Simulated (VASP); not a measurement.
Input of a VASP 6.6.1 run:

File INCAR:

```
SYSTEM = Si
PREC = Accurate
ENCUT = 520
EDIFF = 1E-7
ISMEAR = -1
SIGMA = 0.05
LREAL = .False.
LASPH = .True.
NELM = 60
ALGO = Normal
ISIF = 2
LWAVE = .False.
LCHARG = .False.
NBANDS = 11
```

KPOINTS

```
regular mesh
0
Gamma
  8 8 8
  0 0 0
```

File POSCAR:

```
Si
1.0
    0.0000000000      2.7218511865      2.7218511865
    2.7218511865      0.0000000000      2.7218511865
    2.7218511865      2.7218511865      0.0000000000
Si
2
Direct
    0.5000000000      0.5000000000      0.5000000000
    0.7500000000      0.7500000000      0.7500000000
```

Potentials or basis: VASP PAW LDA potentials, release 64 (Si).

Command:

```bash
$ cat potpaw_LDA.64/Si/POTCAR > POTCAR
$ mpirun -np 1 vasp_std > vasp.out
```

Estimate the band gap on the k mesh.

0.53 eV, indirect (least direct gap 2.52 eV).

What does it give for the pressure?

-2.1 GPa.

A k mesh can miss the band edges. As with any semilocal functional, this LDA gap is likely too small.

Timing: the LDA single point behind this (2 atoms in its input) took 5.7 s (wall time) on one MPI rank of Intel Xeon Platinum 8481C (Sapphire Rapids). The host was shared with other jobs, which can slow a run.
